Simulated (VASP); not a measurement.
# Zn2SeS (P-4m2) in VASP: a series of runs

The runs below take Zn2SeS through single point, relaxation of cell and atoms, with r2SCAN.

All numbers are computed with VASP 6.6.1; they aren't measurements. Logs are shortened: lines on timing, memory, paths and dates and some standing lists are left out, and cuts for length are marked.

**1. Starting point**

The structure is tetragonal, space group P-4m2 (No. 115). Conventional cell: a = 3.909 Å, b = 3.909 Å, c = 5.523 Å, α = 90.00°, β = 90.00°, γ = 90.00°. Zn (site symmetry 2mm) is surrounded by 2 S at 2.35 Å and 2 Se at 2.43 Å. Se (site symmetry -4m2) is surrounded by 4 Zn at 2.43 Å. S (site symmetry -4m2) has 4 Zn at 2.35 Å as nearest neighbours.

The cell comes from a database or a generator and needn't be the stable form of this composition.

**2. Single point, r2SCAN**

File POSCAR:

```
Zn2SeS
1.0
    3.9090792093      0.0000000000      0.0000000000
    0.0000000000      3.9090792093      0.0000000000
    0.0000000000      0.0000000000      5.5226479083
Zn Se S
2 1 1
Direct
    0.5000000000      0.0000000000      0.7629112393
    0.0000000000      0.5000000000      0.2370887607
    0.0000000000      0.0000000000      0.5000000000
    0.5000000000      0.5000000000      0.0000000000
```

File INCAR.step1:

```
SYSTEM = Zn2SeS
ALGO = Normal ; EDIFF = 1E-4
ENCUT = 520 ; GGA = PE
ISMEAR = -1 ; LASPH = .True.
LCHARG = .False. ; LREAL = .False.
LWAVE = .True. ; NBANDS = 26
NELM = 100 ; PREC = Accurate
SIGMA = 0.02
```

File INCAR.step2:

```
SYSTEM = Zn2SeS
ALGO = Normal ; EDIFF = 1E-7
ENCUT = 520 ; ISIF = 2
ISMEAR = -1 ; ISTART = 1
LASPH = .True. ; LCHARG = .False.
LMIXTAU = .True. ; LREAL = .False.
LWAVE = .False. ; METAGGA = R2SCAN
NBANDS = 26 ; NELM = 100
PREC = Accurate ; SIGMA = 0.02
```

File KPOINTS:

```
k-points
0
Gamma
  6 6 4
  0 0 0
```

Potentials or basis: VASP PAW PBE potentials, release 64 (Zn, Se, S).

Started as:

```sh
cat potpaw_PBE.64/Zn/POTCAR potpaw_PBE.64/Se/POTCAR potpaw_PBE.64/S/POTCAR > POTCAR
cp INCAR.step1 INCAR
mpirun -np 1 vasp_std > vasp.out
cp INCAR.step2 INCAR
mpirun -np 1 vasp_std > vasp.out
```

OUTCAR:

```text
SYSTEM = Zn2SeS
   EDIFF = 1E-7
   ENCUT = 520
   ISIF = 2
   ISMEAR = -1
   ISTART = 1
   LASPH = .True.
   LREAL = .False.
   METAGGA = R2SCAN
   NELM = 100
   PREC = Accurate

 ion  position               nearest neighbor table
   1  0.500  0.000  0.763-   4 2.35   4 2.35   3 2.43   3 2.43
   2  0.000  0.500  0.237-   4 2.35   4 2.35   3 2.43   3 2.43
   3  0.000  0.000  0.500-   1 2.43   2 2.43   2 2.43   1 2.43
   4  0.500  0.500  0.000-   1 2.35   2 2.35   1 2.35   2 2.35

  LATTYP: Found a simple tetragonal cell.
 ALAT       =     3.9090792093
 C/A-ratio  =     1.4127746235

  Lattice vectors:

 A1 = (   3.9090792093,   0.0000000000,   0.0000000000)
 A2 = (   0.0000000000,   3.9090792093,   0.0000000000)
 A3 = (   0.0000000000,   0.0000000000,   5.5226479083)

Analysis of symmetry for initial positions (statically):
=====================================================================
 Subroutine PRICEL returns:
 Original cell was already a primitive cell.

 Routine SETGRP: Setting up the symmetry group for a
 simple tetragonal supercell.

 Subroutine GETGRP returns: Found  8 space group operations
 (whereof  8 operations were pure point group operations)
 out of a pool of 16 trial point group operations.

The static configuration has the point symmetry D_2d.

Analysis of symmetry for dynamics (positions and initial velocities):
=====================================================================
 Subroutine PRICEL returns:
 Original cell was already a primitive cell.

 Routine SETGRP: Setting up the symmetry group for a
 simple tetragonal supercell.

 Subroutine GETGRP returns: Found  8 space group operations
 (whereof  8 operations were pure point group operations)
 out of a pool of 16 trial point group operations.

The dynamic configuration has the point symmetry D_2d.

 Subroutine INISYM returns: Found  8 space group operations
 (whereof  8 operations are pure point group operations),
 and found     1 'primitive' translations

----------------------------------------------------------------------------------------

                                     Primitive cell

  volume of cell :      84.3910

  direct lattice vectors                    reciprocal lattice vectors
     3.909079209  0.000000000  0.000000000     0.255814719  0.000000000  0.000000000
     0.000000000  3.909079209  0.000000000     0.000000000  0.255814719  0.000000000
     0.000000000  0.000000000  5.522647908     0.000000000  0.000000000  0.181072561

[... 82 lines left out ...]
   LNONCOLLINEAR =      F non collinear calculations
   LSORBIT =      F    spin-orbit coupling
   LASPH  =      T    aspherical Exc in radial PAW
   ENCUT  =  520.0 eV  38.22 Ry    6.18 a.u.   7.27  7.27 10.27*2*pi/ulx,y,z
   NELM   =    100;   NELMIN=  2; NELMDL=  0     # of ELM steps
   EDIFF  = 0.1E-06   stopping-criterion for ELM
   LREAL  =      F    real-space projection
   EDIFFG = 0.1E-05   stopping-criterion for IOM
   NSW    =      0    number of steps for IOM
   IBRION =     -1    ionic relax: 0-MD 1-quasi-New 2-CG
   NFREE  =      0    steps in history (QN), initial steepest desc. (CG)
   ISIF   =      2    stress and relaxation
   ISYM   =      2    0-nonsym 1-usesym 2-fastsym
   POTIM  = 0.5000    time-step for ionic-motion
   TEBEG  =    0.0;   TEEND  =   0.0 temperature during run
   PSTRESS=    0.0 pullay stress
   NELECT =      36.0000    total number of electrons
   NUPDOWN=      -1.0000    fix difference up-down
   EMIN   =  10.00;   EMAX   =-10.00  energy-range for DOS
   EFERMI =   0.00;   METHOD = LEGACY
   ISMEAR =    -1;   SIGMA  =   0.02  broadening in eV -4-tet -1-fermi 0-gaus
   EFERMI_NEDOS =   21; number of points for ismear=-14 and -15
   IALGO  =     38    algorithm
   IMIX   =      4    mixing-type and parameters
     AMIX     =   0.40;   BMIX     =  1.00
     AMIX_MAG =   1.60;   BMIX_MAG =  1.00
  volume/ion in A,a.u.               =      21.10       142.37
  Fermi-wavevector in a.u.,A,eV,Ry     =   1.232377  2.328855 20.663888  1.518753
  Thomas-Fermi vector in A             =   2.367149
   LORBIT       =      0    0 simple, 1 ext, 2 COOP (PROOUT), +10 PAW based schemes
   METAGGA = R2SCAN    functional components
   LHFCALC =     F    Hartree Fock is set to
   AEXX    =    0.0000 exact exchange contribution
   IVDW    =     0    specifies the selected vdW correction
   LEPSILON=     F    determine dielectric tensor
   LRPA    =     F    only Hartree local field effects (RPA)
 non-spin polarized calculation
  energy-cutoff  :      520.00
  volume of cell :       84.39
 maximum number of plane-waves:      2316
 NGX is ok and might be reduce to    30
   NGX = 15   NGY = 15   NGZ = 21

 number of electron      35.9999971 magnetization

 Free energy of the ion-electron system (eV)
  ---------------------------------------------------
  ext. energy  EPLUGINS =         0.00000000
  ---------------------------------------------------
  free energy    TOTEN  =       -43.73224454 eV

  energy without entropy =      -43.73224454  energy(sigma->0) =      -43.73224454

 E-fermi :   2.1286     XC(G=0): -10.1252

 val. band max:        1.6499907843   @ k =   0.0000   0.0000   0.0000
 cond. band min:       3.8230138574   @ k =   0.0000   0.0000   0.0000
 fundamental gap:      2.1730230731
 Fermi energy:         2.1286318078

 k-point     1 :       0.0000    0.0000    0.0000
  band No.  band energies     occupation
      1     -12.1297      2.00000
      2     -10.9366      2.00000
      3      -5.0473      2.00000
      4      -5.0297      2.00000
      5      -5.0297      2.00000
      6      -4.9699      2.00000
[... 685 lines left out ...]
     25      10.4866      0.00000
     26      11.2424      0.00000

 [... further k-points ...]
[... 5 lines left out ...]
  --------------------------------------------------------------------------------------
  -------------------------------------------------------------------------------------
  Total        0.0408225      0.0408225      0.0344477      0.0000000      0.0000000      0.0000000
  in kB        0.7750222      0.7750222      0.6539950      0.0000000      0.0000000      0.0000000
  external PRESSURE =       0.7346798 kB  Pullay stress =       0.0000000 kB

 VOLUME and BASIS-vectors are now :
 -----------------------------------------------------------------------------
  energy-cutoff  :      520.00
  volume of cell :       84.39
      direct lattice vectors                 reciprocal lattice vectors
     3.909079209  0.000000000  0.000000000     0.255814719  0.000000000  0.000000000
     0.000000000  3.909079209  0.000000000     0.000000000  0.255814719  0.000000000
     0.000000000  0.000000000  5.522647908     0.000000000  0.000000000  0.181072561

 POSITION                                       TOTAL-FORCE (eV/Angst)
 -----------------------------------------------------------------------------------
      1.95454      0.00000      4.21329        -0.000000     -0.000000      0.017739
      0.00000      1.95454      1.30936         0.000000     -0.000000     -0.017739
      0.00000      0.00000      2.76132         0.000000     -0.000000      0.000000
      1.95454      1.95454      0.00000         0.000000      0.000000      0.000000
 -----------------------------------------------------------------------------------
    total drift:                                0.000000      0.000000      0.000000

  FREE ENERGIE OF THE ION-ELECTRON SYSTEM (eV)
  ---------------------------------------------------
  free  energy   TOTEN  =       -43.7322445379 eV

  energy  without entropy=      -43.7322445379  energy(sigma->0) =      -43.73224454
```

OUTCAR.step1:

```text
SYSTEM = Zn2SeS
   EDIFF = 1E-4
   ENCUT = 520
   GGA = PE
   ISMEAR = -1
   LASPH = .True.
[... 926 lines left out ...]
      0.00000      1.95454      1.30936         0.000000      0.000000     -0.027166
      0.00000      0.00000      2.76132         0.000000      0.000000      0.000000
      1.95454      1.95454      0.00000         0.000000     -0.000000      0.000000
 -----------------------------------------------------------------------------------
    total drift:                                0.000000      0.000000      0.000000

  FREE ENERGIE OF THE ION-ELECTRON SYSTEM (eV)
  ---------------------------------------------------
  free  energy   TOTEN  =       -12.8175599926 eV

  energy  without entropy=      -12.8175599926  energy(sigma->0) =      -12.81755999
```

Run time: 4.1 min. Hardware: 1 thread of AMD EPYC 7R43 (Zen 3), shared host; peak memory 0.19 GiB.

Results:

| Property | Result |
| --- | --- |
| Free energy | -43.7322 eV |
| Pressure | 0.1 GPa |
| Largest force | 0.018 eV/Å |
| Band gap on the k mesh | 2.17 eV, direct |

Forces on the atoms (eV/Å):
```
Zn   0.000  0.000  0.018
Zn   0.000  0.000 -0.018
Se   0.000  0.000  0.000
S    0.000  0.000  0.000
```

Caveat: the PAW data sets were made with another functional, which shifts forces and pressure a little. r2SCAN opens gaps a little over a GGA but as a rule still falls short of measured ones.

**3. Relaxation of cell and atoms, r2SCAN**

This run uses another cell than the first one, of 21.80 Å³/atom, 1.033 times its volume.

File POSCAR:

```
Zn2SeS
1.0
    3.9514051558      0.0000000000      0.0000000000
    0.0000000000      3.9514051558      0.0000000000
    0.0000000000      0.0000000000      5.5838362084
Zn Se S
2 1 1
Direct
    0.5000000000      0.0000000000      0.7630670914
    0.0000000000      0.5000000000      0.2369329086
    0.0000000000      0.0000000000      0.5000000000
    0.5000000000      0.5000000000      0.0000000000
```

File INCAR.step1:

```
SYSTEM = Zn2SeS
PREC = Accurate ; ENCUT = 600
ISMEAR = -1 ; SIGMA = 0.02
LREAL = .False. ; LASPH = .True.
NELM = 100 ; GGA = PE
ALGO = Normal ; EDIFF = 1E-4
LWAVE = .True. ; LCHARG = .False.
```

File INCAR.step2:

```
SYSTEM = Zn2SeS
PREC = Accurate ; ENCUT = 600
EDIFF = 1E-7 ; ISMEAR = -1
SIGMA = 0.02 ; LREAL = .False.
LASPH = .True. ; NELM = 100
ALGO = Normal ; ISIF = 3
LWAVE = .False. ; LCHARG = .False.
METAGGA = R2SCAN ; LMIXTAU = .True.
IBRION = 2 ; NSW = 80
EDIFFG = -0.005 ; ISTART = 1
```

File KPOINTS:

```
regular mesh
0
Gamma
  6 6 4
  0 0 0
```

Potentials or basis: VASP PAW PBE potentials, release 64 (Zn, Se, S).

Started as:

```sh
cat potpaw_PBE.64/Zn/POTCAR potpaw_PBE.64/Se/POTCAR potpaw_PBE.64/S/POTCAR > POTCAR
cp INCAR.step1 INCAR
mpirun -np 1 vasp_std > vasp.out
cp INCAR.step2 INCAR
mpirun -np 1 vasp_std > vasp.out
```

Run time: 20 min. Hardware: 1 thread of Intel Xeon Platinum 8259CL at 2.50GHz (Skylake/Cascade Lake), shared host; peak memory 0.29 GiB.

It converged, with:

* Free energy: -43.7363 eV
* Relaxed volume: 21.10 Å³/atom
* Relaxed cell: a = 3.908 Å, b = 3.908 Å, c = 5.525 Å, α = 90.00°, β = 90.00°, γ = 90.00°
* Space group after relaxing (to 0.05 Å): P-4m2 (No. 115)
* Energy gained by relaxing: 5.0 meV/atom
* Ionic steps: 10
* Pressure after relaxing: 0.0 GPa
* Band gap on the k mesh: 2.17 eV, direct

Step by step:
| step | energy change (eV) | largest force (eV/Å) | pressure (GPa) | volume (Å³) |
| --- | --- | --- | --- | --- |
| 1 | 0.0000 | 0.0044 | -2.11 | 87.18 |
| 2 | -0.0187 | 0.0286 | 0.70 | 83.61 |
| 3 | -0.0201 | 0.0263 | 0.07 | 84.33 |
| 4 | -0.0201 | 0.0259 | 0.00 | 84.42 |
| 5 | -0.0200 | 0.0256 | -0.04 | 84.47 |
| 6 | -0.0201 | 0.0129 | -0.04 | 84.46 |
| 7 | -0.0201 | 0.0050 | -0.04 | 84.46 |
| 8 | -0.0201 | 0.0108 | -0.03 | 84.45 |
| 9 | -0.0201 | 0.0015 | -0.04 | 84.46 |
| 10 | -0.0202 | 0.0004 | 0.02 | 84.38 |

Final structure:
```xyz
4
Lattice="3.9080 0.0000 0.0000 0.0000 3.9080 0.0000 0.0000 0.0000 5.5254" Properties=species:S:1:pos:R:3 pbc="T T T"
Zn    1.9540    0.0000    4.2185
Zn    0.0000    1.9540    1.3069
Se    3.9080    3.9080    2.7627
S     1.9540    1.9540    0.0000
```

Levels at points of the mesh, in eV from the valence-band top:
```
           k point  band 16  band 17  band 18  band 19  band 20  band 21
(0.00, 0.00, 0.00)    -0.07     0.00     0.00     2.17     3.52     4.08
(0.50, 0.00, 0.00)    -2.60    -1.36    -0.61     4.70     5.22     6.54
(0.50, 0.50, 0.00)    -2.31    -2.31    -2.11     3.20     3.70     4.11
(0.00, 0.00, 0.50)    -1.69    -0.97    -0.97     4.38     4.44     4.86
(0.50, 0.00, 0.50)    -1.00    -0.91    -0.55     3.23     3.51     6.90
(0.50, 0.50, 0.50)    -2.87    -2.87    -2.73     5.86     5.92     6.26
```

Caveat: the PAW data sets were made with another functional, which shifts forces and pressure a little. r2SCAN opens gaps a little over a GGA but as a rule still falls short of measured ones.
